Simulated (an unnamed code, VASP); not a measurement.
# La3InB: VASP beside the unnamed code

Wanted: the spread between two codes on one cell, functional and k mesh. The cell is taken from a series of runs on this material, whose earlier steps may have relaxed, scaled, displaced or heated it; both programs get it as it stands.

Calculated with the unnamed code; plane waves, with VASP 6.6.1 beside it; PBEsol.

### Step 1. Starting point

It takes space group Amm2 (No. 38, orthorhombic). Conventional cell: a = 5.220 Å, b = 7.317 Å, c = 7.471 Å, α = 90.00°, β = 90.00°, γ = 90.00°. Nearest to La lie 2 B at 2.62 to 2.63 Å and 7 La at 3.36 to 3.85 Å and 4 In at 3.55 to 3.84 Å. Nearest to La lie 2 B at 2.62 Å and 3 In at 3.47 to 3.67 Å and 4 La at 3.59 Å. Nearest to In lie 11 La at 3.47 to 3.84 Å. Nearest to B lie 6 La at 2.62 to 2.63 Å. Farther neighbours are not listed.

### Step 2. The unnamed code: relaxation of cell and atoms, PBEsol, pair 1

The unnamed code runs on its PAW soft_1 files.

The relaxed volume is the usual yardstick between codes: in a stiff, nearly cubic crystal its relative difference is about their pressure difference at one cell divided by the bulk modulus.

Contents of input.yaml:

```yaml
crystal:
  lattice:
    - [5.2204680877, 0.0, 0.0]
    - [0.0, 3.6583386358, 3.735359009]
    - [0.0, -3.6583386358, 3.735359009]
  atoms:
    - { symbol: La, position: [0.5, 0.0015190399, 0.5417501103] }
    - { symbol: La, position: [0.5, 0.5417501103, 0.0015190399] }
    - { symbol: La, position: [0.0, 0.4675112055, 0.4675112055] }
    - { symbol: In, position: [0.0, 0.0032853601, 0.0032853601] }
    - { symbol: B, position: [0.5, 0.5033278257, 0.5033278257] }
kpoints:
  mp_grid: { grid: [8, 8, 8] }
hamiltonian:
  xc: pbesol
  pseudopotentials: { kind: paw, paw: { folder: soft_1 }, xc_functional: pbe }
scf:
  occupations: { method: methfessel_paxton, width: 0.2 }
output:
  forces: true
  stress: true
  eigenvalues: true
relax:
  adjacent_minimum: "off"
  f_tol: 0.001
  max_steps: 60
  cell: { stress_tol: 0.01 }
```

Run with:

```bash
dft run input.yaml --threads 4 --pin off --max-ram 10240MiB --backend cpu --events-out ev --progress --plain --runs-dir out
```

Numbers of over 12 decimals in the logs are rounded to 6 here.

Output:

```text
Engine: dft, x86_64-unknown-linux-gnu
Pseudopotentials: kind: paw
Pseudopotential: La, paw, valence charge 11, recommended cutoff 420 eV (normal), soft_1/La.paw
Pseudopotential: In, paw, valence charge 13, recommended cutoff 420 eV (normal), soft_1/In.paw
Pseudopotential: B, paw, valence charge 3, recommended cutoff 420 eV (normal), soft_1/B.paw
Functional definition: PBEsol
  exchange = pbesol_x
  correlation = pbesol_c
Crystal: 5 atoms, lattice volume = 142.678 Å³
Basis set: ecut = 420 eV, 2813 PW (Γ), exchange–correlation on 72×72×72 points (8 copies of the dense FFT grid, shifted against one another)
Bands: 30, of which v1, the nominal top of the filled ones, is band 25 counted from 1 (24 counted from 0)
Symmetry: 4 space group operations
Space group: Amm2 (ITA 38), of the structure as read, at distance tolerance 5.2e-5 Å
k-points: 105 of 512 (time reversal used)
Non-local potential: La, projectors of the file, l = 0: 3, l = 1: 2, l = 2: 2, l = 3: 3
Non-local potential: In, projectors of the file, l = 0: 2, l = 1: 2, l = 2: 2, l = 3: 1
Non-local potential: B, projectors of the file, l = 0: 2, l = 1: 2, l = 2: 1
PAW form: soft (Blöchl's): semilocal exchange-correlation on the pseudo side does not see the compensation charge
PAW frozen core: La, regenerated for the run's functional, and the local potential with it (the file was generated under x = pbe(κ = 0.804, μ = 0.219515), c = pbe(β = 0.066725))
PAW frozen core: In, regenerated for the run's functional, and the local potential with it (the file was generated under x = pbe(κ = 0.804, μ = 0.219515), c = pbe(β = 0.066725))
PAW frozen core: B, regenerated for the run's functional, and the local potential with it (the file was generated under x = pbe(κ = 0.804, μ = 0.219515), c = pbe(β = 0.066725))
PAW one-centre angular grid: La, 590 points (default); XC on 64 Gauss nodes
PAW one-centre angular grid: In, 590 points (default); XC on 64 Gauss nodes
PAW one-centre angular grid: B, 110 points (default); XC on 64 Gauss nodes
Initial density: superposition of atomic densities (chi_scale 0.1, normalization cell, long waves kept (reshape's long-wave potential 0.00 eV rms))
Initial wavefunctions: pseudopotential atomic-orbital guess
Functional: x = pbesol(κ = 0.804, μ = 0.123457), c = pbesol(β = 0.046)
SCF iter   1: F=—  HF=-24168.696960 eV  |F-HF|=—  |Δ(HF+E_count)|=         —  Δρ=6.90e-2  dr2=2.71e1  ethr=3.10e-3  ⟨swp⟩=4.9  Hψ=14947  notcnv=0
preconditioner: auto → Kerker (q_TF=auto, 2.283 Å⁻¹)  [metal: Δε(μ)=0.003 eV  Ē_g=10.974 eV  σ=0.200 eV  W_gap=0.01  n_scr=26 (ndim 8)  ℏωp=20.4 eV  f_vac=0.000  D(μ)=6.67/eV (n_scr^D=56)]
SCF iter   2: F=—  HF=-24164.198009 eV  |F-HF|=—  |Δ(HF+E_count)|=    4.50e0  S|Δr|=    0.00e0  Δρ=2.51e-2  dr2=4.00e0  ethr=3.10e-3  ⟨swp⟩=4.1  Hψ=7321  notcnv=0  defer=10
SCF iter   3: F=—  HF=-24163.417297 eV  |F-HF|=—  |Δ(HF+E_count)|=   7.81e-1  S|Δr|=    0.00e0  Δρ=1.04e-2  dr2=3.78e-1  ethr=3.10e-3  ⟨swp⟩=3.1  Hψ=5656  notcnv=0  defer=13
SCF iter   4: F=—  HF=-24163.319962 eV  |F-HF|=—  |Δ(HF+E_count)|=   9.73e-2  S|Δr|=    0.00e0  Δρ=1.52e-3  dr2=3.99e-3  ethr=7.72e-4  ⟨swp⟩=2.2  Hψ=5287  notcnv=0  defer=27
SCF iter   5: F=—  HF=-24163.319905 eV  |F-HF|=—  |Δ(HF+E_count)|=   5.69e-5  S|Δr|=    0.00e0  Δρ=6.09e-4  dr2=8.27e-4  ethr=8.15e-6  ⟨swp⟩=2.3  Hψ=4691  notcnv=0  defer=27
SCF iter   6: F=—  HF=-24163.319803 eV  |F-HF|=—  |Δ(HF+E_count)|=   1.02e-4  S|Δr|=    0.00e0  Δρ=1.51e-4  dr2=4.00e-5  ethr=1.69e-6  ⟨swp⟩=2.1  Hψ=4923  notcnv=0  defer=27
SCF iter   7: F=—  HF=-24163.319792 eV  |F-HF|=—  |Δ(HF+E_count)|=   1.13e-5  S|Δr|=    0.00e0  Δρ=5.47e-5  dr2=5.86e-6  ethr=8.16e-8  ⟨swp⟩=2.0  Hψ=4630  notcnv=0  defer=27
SCF iter   8: F=—  HF=-24163.319790 eV  |F-HF|=—  |Δ(HF+E_count)|=   1.34e-6  S|Δr|=    0.00e0  Δρ=1.44e-5  dr2=4.87e-7  ethr=1.20e-8  ⟨swp⟩=2.0  Hψ=4525  notcnv=0  defer=27
SCF iter   9: F=-24163.319790 eV  HF=-24163.319790 eV  |F-HF|=3.02e-8  |Δ(HF+E_count)|=   7.24e-8  S|Δr|=    0.00e0  Δρ=5.41e-6  dr2=5.68e-8  ethr=2.04e-10  ⟨swp⟩=12.0  Hψ=20858  notcnv=0
SCF 1 converged in 9 iterations: F = -24163.319790 eV  dr2 = 5.68e-8
  greatest PAW one-centre occupation: 0.980 electrons in one spin orbital (limit 2), on the In atom at site 3 (counted from 0), in its partial waves of l = 2
relax step   1: F+E_penalty+E_count = -24163.31979024 eV  Δ(F+E_penalty+E_count) = +0.000e0 eV  max|allowed force component| = 2.531e-4 eV/Å  Δτ_max = 0.0000 Å  P = +0.001 GPa  Ω = 142.678 Å³  (9 SCF iters, dr2 threshold 1.00e-7 eV, accepted)
Initial density: handed on by an earlier stage of this run
Initial wavefunctions: pseudopotential atomic-orbital guess (no wavefunctions were taken with the density)
iter 1 solved again at ethr=2.34e-7 eV; its pass at ethr=3.10e-3 eV (dr2=1.14e-4 eV) is discarded
SCF iter   1: F=—  HF=-24163.319795 eV  |F-HF|=—  |Δ(HF+E_count)|=         —  Δρ=5.45e-6  dr2=5.80e-8  ethr=2.34e-7  ⟨swp⟩=5.6  Hψ=24825  notcnv=0
eigensolver tolerance schedule: the retry pair's looser diagonalisation over-reported the residual by 1974.37 of it (diagonalisation noise at 0.17 of the residual, at the tolerance the schedule requests for it); recorded, not acted on — ethr = c·dr2/N_el stays at c = 1.0e-1
preconditioner: auto → Kerker (q_TF=auto, 2.283 Å⁻¹)  [metal: Δε(μ)=0.003 eV  Ē_g=11.750 eV  σ=0.200 eV  W_gap=0.01  n_scr=26 (ndim 8)  ℏωp=20.4 eV  f_vac=0.000  D(μ)=4.61/eV (n_scr^D=32)]
SCF iter   2: F=—  HF=-24163.319790 eV  |F-HF|=—  |Δ(HF+E_count)|=   5.00e-6  S|Δr|=    0.00e0  Δρ=3.15e-6  dr2=2.01e-8  ethr=1.18e-10  ⟨swp⟩=2.8  Hψ=6153  notcnv=0
SCF iter   3: F=—  HF=-24163.319790 eV  |F-HF|=—  |Δ(HF+E_count)|=   1.61e-9  S|Δr|=    0.00e0  Δρ=1.13e-6  dr2=2.89e-9  ethr=4.10e-11  ⟨swp⟩=1.9  Hψ=4350  notcnv=0
SCF iter   4: F=—  HF=-24163.319790 eV  |F-HF|=—  |Δ(HF+E_count)|=  1.96e-10  S|Δr|=    0.00e0  Δρ=1.80e-7  dr2=6.27e-11  ethr=5.89e-12  ⟨swp⟩=2.6  Hψ=5041  notcnv=0
SCF iter   5: F=—  HF=-24163.319790 eV  |F-HF|=—  |Δ(HF+E_count)|=  1.82e-11  S|Δr|=    0.00e0  Δρ=7.21e-8  dr2=1.65e-11  ethr=1.00e-12  ⟨swp⟩=1.0  Hψ=3151  notcnv=0
SCF iter   6: F=—  HF=-24163.319790 eV  |F-HF|=—  |Δ(HF+E_count)|=  3.64e-12  S|Δr|=    0.00e0  Δρ=2.89e-8  dr2=2.19e-12  ethr=1.00e-12  ⟨swp⟩=1.0  Hψ=3150  notcnv=0
SCF iter   7: F=-24163.319790 eV  HF=-24163.319790 eV  |F-HF|=3.64e-12  |Δ(HF+E_count)|=  3.64e-12  S|Δr|=    0.00e0  Δρ=7.87e-9  dr2=1.76e-13  ethr=1.00e-12  ⟨swp⟩=5.7  Hψ=14219  notcnv=0
SCF 2 converged in 7 iterations: F = -24163.319790 eV  dr2 = 1.76e-13
relax step   2: F+E_penalty+E_count = -24163.31979026 eV  Δ(F+E_penalty+E_count) = -1.849e-8 eV  max|allowed force component| = 2.587e-4 eV/Å  Δτ_max = 0.0000 Å  P = +0.001 GPa  Ω = 142.678 Å³  stress off target by 3.80e-3 GPa  SCF on the basis re-selected at this cell (its energy is not comparable with the rows above)  (7 SCF iters)
basis re-selected at this cell: Δ(F+E_penalty+E_count) = -1.849e-8 eV, ΔP = +0.000 GPa vs the last step (what re-selecting the basis moved, of the pressure what is left beyond the Pulay correction that the steps carried, after the strain that the cell walked since its last selection, with what the two solves' SCF thresholds leave and, on support functions, any second-order correction that the steps lacked; it is no m [...]
SCF converged after 7 iterations
Stability not checked: this state was not tested for a lower state beside it, because cold or Methfessel-Paxton smearing, or corrected tetrahedra, fill the levels in a way that the test cannot read (fill_not_monotonic; see scf.lower_state_search)
Free energy (F): -24163.319790 eV
Harris-Foulkes:  -24163.319790 eV  (|F-HF|=3.64e-12)
Internal energy: -24163.317617 eV  (E = F + TS)
E sigma→0 (E₀):  -24163.319247 eV
Entropy (-TS):   -0.002173 eV (-0.435 meV/atom)
Fermi energy:    10.292399 eV
--- Per-component energies (eV) ---
  E_band       = -140.703377
  E_kinetic    = 824.352498
  E_local      = -2099.005635  (includes V_loc(G=0)·N_el)
  E_nonlocal   = 603.951508
  E_hartree    = 796.597201
  E_xc         = -599.875301
  E_vxc        = -562.220189  (∫ρ·V_xc dr)
  E_paw        = -20198.092825  (= ΣΔE_a)
  E_vpaw       = -500.976095  (= ΣTr[D̂ρ^β])
  E_aug_tail   = 0.000135  (compensation charges beyond the density's cutoff)
  E_ewald      = -3492.002921
  E_core_change = 0.757723  (= ΣΔE_core)
  E_smearing   = -0.002173  (= −TS)
  E_closure    = 0.000000  (closes the sum)
  Σ components = -24163.319790   (vs F -24163.319790, Δ=0.00e0)
--- Forces (eV/Å), atoms counted from 1 ---
  atom   1  La     0.00000000    -0.00019386    -0.00001761
  atom   2  La     0.00000000     0.00019386    -0.00001761
  atom   3  La     0.00000000     0.00000000     0.00023093
  atom   4  In     0.00000000     0.00000000    -0.00025872
  atom   5  B      0.00000000     0.00000000     0.00006292
  max |Σ_I F_I| component: 9.07e-8 eV/Å
--- Stress (GPa, compression-positive) ---
        0.001069       0.000000       0.000000
        0.000000      -0.001794       0.000000
        0.000000       0.000000       0.003801
  P = ⅓ Tr σ = 0.0010 GPa (0.010 kbar)
--- Band table (eV; the first three rows and the last of 105) ---
  k-point 0: bands = [... 21 lower, 9.9238, 9.9350, 10.0147, 11.1988, 11.2617, 11.2674, 11.3626, 11.3674, ... 1 higher]
  k-point 1: bands = [... 21 lower, 9.7891, 10.0845, 10.0989, 10.8868, 11.1462, 11.1677, 11.3185, 11.4194, ... 1 higher]
  k-point 2: bands = [... 21 lower, 9.7554, 10.0357, 10.1618, 10.5423, 10.9762, 11.0035, 11.3932, 11.5873, ... 1 higher]
  k-point 104: bands = [... 21 lower, 7.8789, 10.7226, 10.7294, 10.7739, 11.5629, 11.8436, 11.8958, 12.0734, ... 1 higher]
--- Relaxed structure (1 steps of the walk, 1 accepted, 1 SCFs on fresh bases) ---
  F+E_penalty+E_count = -24163.31979026 eV   max|allowed force component| = 2.587e-4 eV/Å   (the final SCF, on the basis selected at the relaxed cell)
  cell:  # Å, volume = 142.6776 Å³
    - [5.2204680877, 0.0, 0.0]
    - [0.0, 3.6583386358, 3.735359009]
    - [0.0, -3.6583386358, 3.735359009]
  atoms:
    - { symbol: La, position: [0.500000, 0.00151904, 0.541750] }
    - { symbol: La, position: [0.500000, 0.541750, 0.00151904] }
    - { symbol: La, position: [0.0, 0.467511, 0.467511] }
    - { symbol: In, position: [0.0, 0.00328536, 0.00328536] }
    - { symbol: B, position: [0.500000, 0.503328, 0.503328] }
```

Elapsed: 19 s, on 4 threads of AMD EPYC 9B14 (Zen 4), shared host; peak memory 0.77 GiB.

(Part 1 of 2 ends here.)

[Lines on the potential files, build, host, timing and source positions are cut from VASP's logs without a mark.]

[Logs are printed without paths, hosts, clocks, repeated set-up lines and the standing remarks that a program may print on its own settings, such as how far it seeks lower states.]

[Hosts, paths, dates, database ids (printed as entryN), source tags and the programs' standing remarks are cut or masked in the printed files.]

[VASP runs that did not converge can be left out without a line of their own.]
